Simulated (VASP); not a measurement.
Crystal: MoRh.

```
Rh Mo
1.0
     2.79543    0.00000    0.00000
    -1.39772    2.42092    0.00000
     0.00000    0.00000    4.43737
Rh Mo
1 1
Cartesian
  0.0000 1.6139 0.0000
  0.0000 0.0000 2.2187
```

The cell comes from a database or a generator and needn't be the stable form of this composition.

* Program: VASP 6.6.1
* Task: relaxation of cell and atoms
* Functional: r2SCAN
* Potentials or basis: VASP PAW PBE potentials, release 64 (Rh_pv, Mo_sv)
* Cutoff: 600 eV
* k mesh: 11 × 11 × 6
* Occupations: methfessel-paxton, width 0.1 eV
* Spin: no spin polarisation

At the start: pressure -7.6 GPa; volume 15.01 Å³/atom.

Question: Where does the relaxation end?

Answer: Over 13 steps the energy falls by 10.8 meV/atom and the volume is 14.58 Å³/atom (-2.9 %); space group P-6m2 (No. 187, to 0.05 Å).

Step by step:
```
step  energy change (eV)  largest force (eV/Å)  pressure (GPa)  volume (Å³)
   1              0.0000                0.0000           -7.59        30.03
   2              0.1353                0.0000           25.43        27.04
   3             -0.0212                0.0000           -0.16        29.19
   4             -0.0212                0.0000            0.03        29.17
   5             -0.0212                0.0000            0.19        29.15
   6             -0.0216                0.0000            0.15        29.15
   7             -0.0217                0.0000            0.15        29.15
   8             -0.0217                0.0000            0.17        29.15
   9             -0.0215                0.0000            0.18        29.15
  10             -0.0217                0.0000            0.16        29.15
  11             -0.0217                0.0000            0.18        29.15
  12             -0.0216                0.0000           -0.39        29.21
  13             -0.0217                0.0000            0.01        29.17
```

Final structure:
```
Rh Mo
1.0
     2.76244    0.00000    0.00000
    -1.38122    2.39235    0.00000
     0.00000    0.00000    4.41323
Rh Mo
1 1
Direct
  0.33333 0.66667 0.00000
  0.00000 0.00000 0.50000
```

Caveat: the PAW data sets were made with another functional, which shifts forces and pressure a little.

The r2SCAN cell relaxation behind this (2 atoms in its input) took 14 min on one MPI rank of Intel Xeon Platinum 8259CL (Skylake/Cascade Lake). Launch command: `mpirun -np 1 vasp_std > vasp.out`. The host was shared with other jobs.
